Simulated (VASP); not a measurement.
# Ga3Ni2 (P-3m1) in VASP: notebook

Runs on Ga3Ni2. Level: r2SCAN. Tasks: single point.

Everything below comes from runs of VASP 6.6.1. Logs are shortened: lines on timing, memory, paths and dates and some standing lists are left out, and cuts for length are marked.

### Step 1. The cell of the first run

Symmetry: P-3m1, No. 164, trigonal system. Conventional cell: a = 4.018 Å, b = 4.018 Å, c = 4.856 Å, α = 90.00°, β = 90.00°, γ = 120.00°. Ga (site symmetry -3m) has 6 Ni at 2.42 Å and 6 Ga at 2.90 Å within 3.2 Å. Ga (site symmetry 3m) has 5 Ni at 2.42 to 2.55 Å and 6 Ga at 2.69 to 2.90 Å within 3.2 Å. Within 3.2 Å of Ni (site symmetry 3m) lie 8 Ga at 2.42 to 2.55 Å and 3 Ni at 2.70 Å.

### Step 2. Single point, r2SCAN

POSCAR reads:

```
Ga3Ni2
1.0
    4.0183365496      0.0000000000      0.0000000000
   -2.0091682748      3.4799815329      0.0000000000
    0.0000000000      0.0000000000      4.8556926601
Ga Ni
3 2
Direct
    0.0000000000      0.0000000000      0.0000000000
    0.3333333333      0.6666666667      0.6405778570
    0.6666666667      0.3333333333      0.3594221430
    0.3333333333      0.6666666667      0.1420037250
    0.6666666667      0.3333333333      0.8579962750
```

INCAR.step1 reads:

```
PREC = Accurate ; ENCUT = 520
ISMEAR = 0 ; SIGMA = 0.1
LREAL = False ; LASPH = True
NELM = 80 ; NBANDS = 38
GGA = PE ; ALGO = Normal
EDIFF = 1E-4 ; LWAVE = True
LCHARG = False
```

INCAR.step2 reads:

```
PREC = Accurate ; ENCUT = 520
EDIFF = 1E-6 ; ISMEAR = 0
SIGMA = 0.1 ; LREAL = False
LASPH = True ; NELM = 80
ALGO = Normal ; ISIF = 2
LWAVE = False ; LCHARG = False
METAGGA = R2SCAN ; LMIXTAU = True
NBANDS = 38 ; ISTART = 1
```

KPOINTS reads:

```
Automatic mesh
0
Gamma
  12 12 8
```

Potentials or basis: VASP PAW PBE potentials, release 64 (Ga_d, Ni).

On the command line:

```console
$ cat potpaw_PBE.64/Ga_d/POTCAR potpaw_PBE.64/Ni/POTCAR > POTCAR
$ cp INCAR.step1 INCAR
$ mpirun -np 1 vasp_std > vasp.out
$ cp INCAR.step2 INCAR
$ mpirun -np 1 vasp_std > vasp.out
```

OUTCAR:

```text
PREC = Accurate
   ENCUT = 520
   EDIFF = 1E-6
   ISMEAR = 0
   LREAL = False
   LASPH = True
   NELM = 80
   ISIF = 2
   METAGGA = R2SCAN
   ISTART = 1

 ion  position               nearest neighbor table
   1  0.000  0.000  0.000-   4 2.42   5 2.42   4 2.42   5 2.42   5 2.42   4 2.42   2 2.90   3 2.90
                             2 2.90   3 2.90   2 2.90   3 2.90
   2  0.333  0.667  0.641-   4 2.42   4 2.43   5 2.55   5 2.55   5 2.55   3 2.69   3 2.69   3 2.69
                             1 2.90   1 2.90   1 2.90
   3  0.667  0.333  0.359-   5 2.42   5 2.43   4 2.55   4 2.55   4 2.55   2 2.69   2 2.69   2 2.69
                             1 2.90   1 2.90   1 2.90
   4  0.333  0.667  0.142-   1 2.42   1 2.42   1 2.42   2 2.42   2 2.43   3 2.55   3 2.55   3 2.55
                             5 2.70   5 2.70   5 2.70
   5  0.667  0.333  0.858-   1 2.42   1 2.42   1 2.42   3 2.42   3 2.43   2 2.55   2 2.55   2 2.55
                             4 2.70   4 2.70   4 2.70

  LATTYP: Found a hexagonal cell.
 ALAT       =     4.0183365496
 C/A-ratio  =     1.2083837678

  Lattice vectors:

 A1 = (   4.0183365496,   0.0000000000,   0.0000000000)
 A2 = (  -2.0091682748,   3.4799815329,   0.0000000000)
 A3 = (   0.0000000000,   0.0000000000,   4.8556926601)

Analysis of symmetry for initial positions (statically):
=====================================================================
 Subroutine PRICEL returns:
 Original cell was already a primitive cell.

 Routine SETGRP: Setting up the symmetry group for a
 hexagonal supercell.

 Subroutine GETGRP returns: Found 12 space group operations
 (whereof 12 operations were pure point group operations)
 out of a pool of 24 trial point group operations.

The static configuration has the point symmetry D_3d.

Analysis of symmetry for dynamics (positions and initial velocities):
=====================================================================
 Subroutine PRICEL returns:
 Original cell was already a primitive cell.

 Routine SETGRP: Setting up the symmetry group for a
 hexagonal supercell.

 Subroutine GETGRP returns: Found 12 space group operations
 (whereof 12 operations were pure point group operations)
 out of a pool of 24 trial point group operations.

The dynamic configuration has the point symmetry D_3d.

 Subroutine INISYM returns: Found 12 space group operations
 (whereof 12 operations are pure point group operations),
 and found     1 'primitive' translations

----------------------------------------------------------------------------------------

                                     Primitive cell

  volume of cell :      67.9007

  direct lattice vectors                    reciprocal lattice vectors
     4.018336550  0.000000000  0.000000000     0.248859195  0.143678923  0.000000000
    -2.009168275  3.479981533  0.000000000     0.000000000  0.287357847  0.000000000
     0.000000000  0.000000000  4.855692660     0.000000000  0.000000000  0.205943842

  length of vectors
     4.018336550  4.018336550  4.855692660     0.287357847  0.287357847  0.205943842

  position of ions in fractional coordinates (direct lattice)
     0.000000000  0.000000000  0.000000000
     0.333333333  0.666666667  0.640577857
     0.666666667  0.333333333  0.359422143
     0.333333333  0.666666667  0.142003725
     0.666666667  0.333333333  0.857996275

  ion indices of the primitive-cell ions
   primitive index   ion index
                 1           1
                 2           2
                 3           3
                 4           4
                 5           5

----------------------------------------------------------------------------------------

 KPOINTS: Automatic mesh

Automatic generation of k-mesh.
 Grid dimensions read from file:
 generate k-points for:   12   12    8

 Generating k-lattice:

  Cartesian coordinates                     Fractional coordinates (reciprocal lattice)
     0.020738266  0.011973244  0.000000000     0.083333333 -0.000000000  0.000000000
     0.000000000  0.023946487  0.000000000     0.000000000  0.083333333  0.000000000
     0.000000000  0.000000000  0.025742980     0.000000000  0.000000000  0.125000000

  Length of vectors
     0.023946487  0.023946487  0.025742980

  Shift w.r.t. Gamma in fractional coordinates (k-lattice)
     0.000000000  0.000000000  0.000000000

 Subroutine IBZKPT returns following result:
 ===========================================

 Found    131 irreducible k-points:

 Following reciprocal coordinates:
            Coordinates               Weight
  0.000000  0.000000  0.000000      1.000000
  0.083333  0.000000  0.000000      6.000000
  0.166667  0.000000  0.000000      6.000000
  0.250000  0.000000  0.000000      6.000000
  0.333333 -0.000000  0.000000      6.000000
  0.416667  0.000000  0.000000      6.000000
[... 16 lines left out ...]
  0.166667  0.000000  0.125000      6.000000
  0.000000  0.166667  0.125000      6.000000
 [... further k-points ...]
   k-points           NKPTS =    131   k-points in BZ     NKDIM =    131   number of bands    NBANDS=     38
   number of dos      NEDOS =    301   number of ions     NIONS =      5
   total plane-waves  NPLWV =  32400
   dimension x,y,z NGX =    30 NGY =   30 NGZ =   36
   dimension x,y,z NGXF=    60 NGYF=   60 NGZF=   72
   ions per type =               3   2
   NGX,Y,Z   is equivalent  to a cutoff of  12.41, 12.41, 12.33 a.u.
   NGXF,Y,Z  is equivalent  to a cutoff of  24.82, 24.82, 24.65 a.u.
 SYSTEM =  unknown system
   PREC   = accura    normal or accurate (medium, high low for compatibility)
   ISTART =      1    job   : 0-new  1-cont  2-samecut
   ICHARG =      0    charge: 1-file 2-atom 10-const
   ISPIN  =      1    spin polarized calculation?
   LNONCOLLINEAR =      F non collinear calculations
   LSORBIT =      F    spin-orbit coupling
   LASPH  =      T    aspherical Exc in radial PAW
   ENCUT  =  520.0 eV  38.22 Ry    6.18 a.u.   7.47  7.47  9.03*2*pi/ulx,y,z
   NELM   =     80;   NELMIN=  2; NELMDL=  0     # of ELM steps
   EDIFF  = 0.1E-05   stopping-criterion for ELM
   LREAL  =      F    real-space projection
   EDIFFG = 0.1E-04   stopping-criterion for IOM
   NSW    =      0    number of steps for IOM
   IBRION =     -1    ionic relax: 0-MD 1-quasi-New 2-CG
   NFREE  =      0    steps in history (QN), initial steepest desc. (CG)
   ISIF   =      2    stress and relaxation
   ISYM   =      2    0-nonsym 1-usesym 2-fastsym
   POTIM  = 0.5000    time-step for ionic-motion
   TEBEG  =    0.0;   TEEND  =   0.0 temperature during run
   PSTRESS=    0.0 pullay stress
   NELECT =      59.0000    total number of electrons
   NUPDOWN=      -1.0000    fix difference up-down
   EMIN   =  10.00;   EMAX   =-10.00  energy-range for DOS
   EFERMI =   0.00;   METHOD = LEGACY
   ISMEAR =     0;   SIGMA  =   0.10  broadening in eV -4-tet -1-fermi 0-gaus
   EFERMI_NEDOS =   21; number of points for ismear=-14 and -15
   IALGO  =     38    algorithm
   IMIX   =      4    mixing-type and parameters
     AMIX     =   0.40;   BMIX     =  1.00
     AMIX_MAG =   1.60;   BMIX_MAG =  1.00
  volume/ion in A,a.u.               =      13.58        91.64
  Fermi-wavevector in a.u.,A,eV,Ry     =   1.562191  2.952112 33.204195  2.440439
  Thomas-Fermi vector in A             =   2.665145
   LORBIT       =      0    0 simple, 1 ext, 2 COOP (PROOUT), +10 PAW based schemes
   METAGGA = R2SCAN    functional components
   LHFCALC =     F    Hartree Fock is set to
   AEXX    =    0.0000 exact exchange contribution
   IVDW    =     0    specifies the selected vdW correction
   LEPSILON=     F    determine dielectric tensor
   LRPA    =     F    only Hartree local field effects (RPA)
 non-spin polarized calculation
 Gauss-broadening in eV      SIGMA  =   0.10
  energy-cutoff  :      520.00
  volume of cell :       67.90
 maximum number of plane-waves:      1850
 NGX is ok and might be reduce to    30
   NGX = 15   NGY = 15   NGZ = 19

 number of electron      58.9999977 magnetization

 Free energy of the ion-electron system (eV)
  ---------------------------------------------------
  ext. energy  EPLUGINS =         0.00000000
  ---------------------------------------------------
  free energy    TOTEN  =       -60.40472190 eV

  energy without entropy =      -60.39688035  energy(sigma->0) =      -60.40080112

 E-fermi :   7.8267     XC(G=0): -13.5601

 val. band max:        7.8239887121   @ k =   0.3333   0.3333   0.3750
 cond. band min:       7.8320510310   @ k =   0.1667   0.1667   0.3750
 fundamental gap:      0.0080623189
 Fermi energy:         7.8267000097

 k-point     1 :       0.0000    0.0000    0.0000
  band No.  band energies     occupation
      1      -7.7782      2.00000
      2      -7.7782      2.00000
      3      -7.6358      2.00000
      4      -7.5988      2.00000
      5      -7.5846      2.00000
      6      -7.5846      2.00000
[... 30 lines left out ...]
     37      14.7400      0.00000
     38      16.3406      0.00000

 k-point     2 :       0.0833    0.0000    0.0000
  band No.  band energies     occupation
      1      -7.7735      2.00000
      2      -7.7680      2.00000
      3      -7.6438      2.00000
      4      -7.6160      2.00000
      5      -7.5903      2.00000
      6      -7.5748      2.00000
[... 30 lines left out ...]
     37      14.6303      0.00000
     38      15.4677      0.00000

 k-point     3 :       0.1667    0.0000    0.0000
  band No.  band energies     occupation
      1      -7.7597      2.00000
      2      -7.7386      2.00000
      3      -7.6637      2.00000
      4      -7.6269      2.00000
      5      -7.5875      2.00000
      6      -7.5503      2.00000
[... 30 lines left out ...]
     37      14.4257      0.00000
[... 781 lines left out ...]
 k-point    23 :       0.1667    0.0000    0.1250
  band No.  band energies     occupation
      1      -7.7674      2.00000
      2      -7.7186      2.00000
      3      -7.6515      2.00000
      4      -7.6270      2.00000
      5      -7.6134      2.00000
      6      -7.5728      2.00000
[... 30 lines left out ...]
     37      15.2656      0.00000
     38      15.3870      0.00000

 k-point    24 :       0.0000    0.1667    0.1250
  band No.  band energies     occupation
      1      -7.7457      2.00000
      2      -7.7356      2.00000
      3      -7.6805      2.00000
      4      -7.6062      2.00000
      5      -7.5824      2.00000
      6      -7.5704      2.00000
[... 30 lines left out ...]
     37      14.1722      0.00000
     38      14.7160      0.00000

 [... further k-points ...]

------------------------ aborting loop because EDIFF is reached ----------------------------------------

  FORCE on cell =-STRESS in cart. coord.  units (eV):
  Direction    XX          YY          ZZ          XY          YZ          ZX
  --------------------------------------------------------------------------------------
  -------------------------------------------------------------------------------------
  Total        0.0267506      0.0267506      0.0569144      0.0000000      0.0000000      0.0000000
  in kB        0.6312044      0.6312044      1.3429447      0.0000000      0.0000000      0.0000000
  external PRESSURE =       0.8684511 kB  Pullay stress =       0.0000000 kB

 VOLUME and BASIS-vectors are now :
 -----------------------------------------------------------------------------
  energy-cutoff  :      520.00
  volume of cell :       67.90
      direct lattice vectors                 reciprocal lattice vectors
     4.018336550  0.000000000  0.000000000     0.248859195  0.143678923  0.000000000
    -2.009168275  3.479981533  0.000000000     0.000000000  0.287357847  0.000000000
     0.000000000  0.000000000  4.855692660     0.000000000  0.000000000  0.205943842

 POSITION                                       TOTAL-FORCE (eV/Angst)
 -----------------------------------------------------------------------------------
      0.00000      0.00000      0.00000        -0.000000      0.000000      0.000000
     -0.00000      2.31999      3.11045        -0.000000      0.000000     -0.002337
      2.00917      1.15999      1.74524         0.000000      0.000000      0.002337
     -0.00000      2.31999      0.68953        -0.000000      0.000000      0.016244
      2.00917      1.15999      4.16617        -0.000000     -0.000000     -0.016244
 -----------------------------------------------------------------------------------
    total drift:                               -0.000000      0.000000      0.000000

  FREE ENERGIE OF THE ION-ELECTRON SYSTEM (eV)
  ---------------------------------------------------
  free  energy   TOTEN  =       -60.4047219029 eV

  energy  without entropy=      -60.3968803457  energy(sigma->0) =      -60.40080112
```

Run time: 36 min. Hardware: 1 thread of Intel Xeon 8259CL, shared host; peak memory 0.38 GiB.

Results:

- Free energy: -60.4047 eV
- Pressure: 0.1 GPa
- Largest force: 0.016 eV/Å
- Band gap on the k mesh: zero (an odd number of electrons rules out a gap without spin polarisation)

Forces in eV/Å, atoms in the order of the input:
```
Ga   0.000  0.000  0.000
Ga   0.000  0.000 -0.002
Ga   0.000  0.000  0.002
Ni   0.000  0.000  0.016
Ni   0.000  0.000 -0.016
```

Caveat: the PAW data sets were made with another functional, which shifts forces and pressure a little.

### Step 3. Single point, r2SCAN

This run uses another cell than the first one, of 13.89 Å³/atom.

POSCAR reads:

```
Ga3Ni2
1.0
    4.0499987506      0.0000000000      0.0000000000
   -2.0249993753      3.5074018033      0.0000000000
    0.0000000000      0.0000000000      4.8900000000
Ga Ni
3 2
Direct
    0.0000000000      0.0000000000      0.0000000000
    0.3333333333      0.6666666667      0.6250000000
    0.6666666667      0.3333333333      0.3750000000
    0.3333333333      0.6666666667      0.1380000000
    0.6666666667      0.3333333333      0.8620000000
```

INCAR.step1 reads:

```
SYSTEM = Ga3Ni2
  ALGO = Normal
  EDIFF = 1E-4
  ENCUT = 520
  GGA = PE
  ISMEAR = 0
  LASPH = .True.
  LCHARG = .False.
  LREAL = .False.
  LWAVE = .True.
  NBANDS = 38
  NELM = 80
  PREC = Accurate
  SIGMA = 0.1
```

INCAR.step2 reads:

```
SYSTEM = Ga3Ni2
  ALGO = Normal
  EDIFF = 1E-6
  ENCUT = 520
  ISIF = 2
  ISMEAR = 0
  ISTART = 1
  LASPH = .True.
  LCHARG = .False.
  LMIXTAU = .True.
  LREAL = .False.
  LWAVE = .False.
  METAGGA = R2SCAN
  NBANDS = 38
  NELM = 80
  PREC = Accurate
  SIGMA = 0.1
```

KPOINTS reads:

```
k-points
0
Gamma
  12 12 8
  0 0 0
```

Potentials or basis: VASP PAW PBE potentials, release 64 (Ga_d, Ni).

On the command line:

```console
$ cat potpaw_PBE.64/Ga_d/POTCAR potpaw_PBE.64/Ni/POTCAR > POTCAR
$ cp INCAR.step1 INCAR
$ mpirun -np 1 vasp_std > vasp.out
$ cp INCAR.step2 INCAR
$ mpirun -np 1 vasp_std > vasp.out
```

Wall time 20 min (1 thread of AMD EPYC 9R14 (Zen 4), shared host); peak memory 0.36 GiB.

The run converged. Its results:

```yaml
Free_energy: -60.3275 eV
Pressure: -2.8 GPa
Largest_force: 0.843 eV/Å
Band_gap_on_the_k_mesh: zero (an odd number of electrons rules out a gap without spin polarisation)
```

Forces on the atoms (eV/Å):
```
Ga   0.000  0.000  0.000
Ga   0.000  0.000  0.843
Ga   0.000  0.000 -0.843
Ni   0.000  0.000 -0.157
Ni   0.000  0.000  0.157
```

Stress tensor (GPa, compression positive):
```
-2.71  0.00  0.00
 0.00 -2.71  0.00
 0.00  0.00 -2.94
```

Levels at points of the mesh, in eV from the Fermi level:
```tsv
k point	band 26	band 27	band 28	band 29	band 30	band 31	band 32	band 33	band 34	band 35
(0.00, 0.00, 0.00)	-1.57	-1.57	-0.95	1.34	1.34	3.34	3.40	3.40	3.56	6.77
(0.50, 0.00, 0.00)	-2.13	-1.74	-1.54	-1.42	-1.35	1.11	1.39	3.31	5.25	5.84
(0.00, 0.00, 0.50)	-1.60	-1.60	1.89	2.58	2.58	3.78	4.09	4.16	4.17	4.29
(0.50, 0.00, 0.50)	-1.76	-1.55	-1.53	-1.05	-0.14	1.31	1.84	2.97	6.84	7.61
```

Caveat: the PAW data sets were made with another functional, which shifts forces and pressure a little.
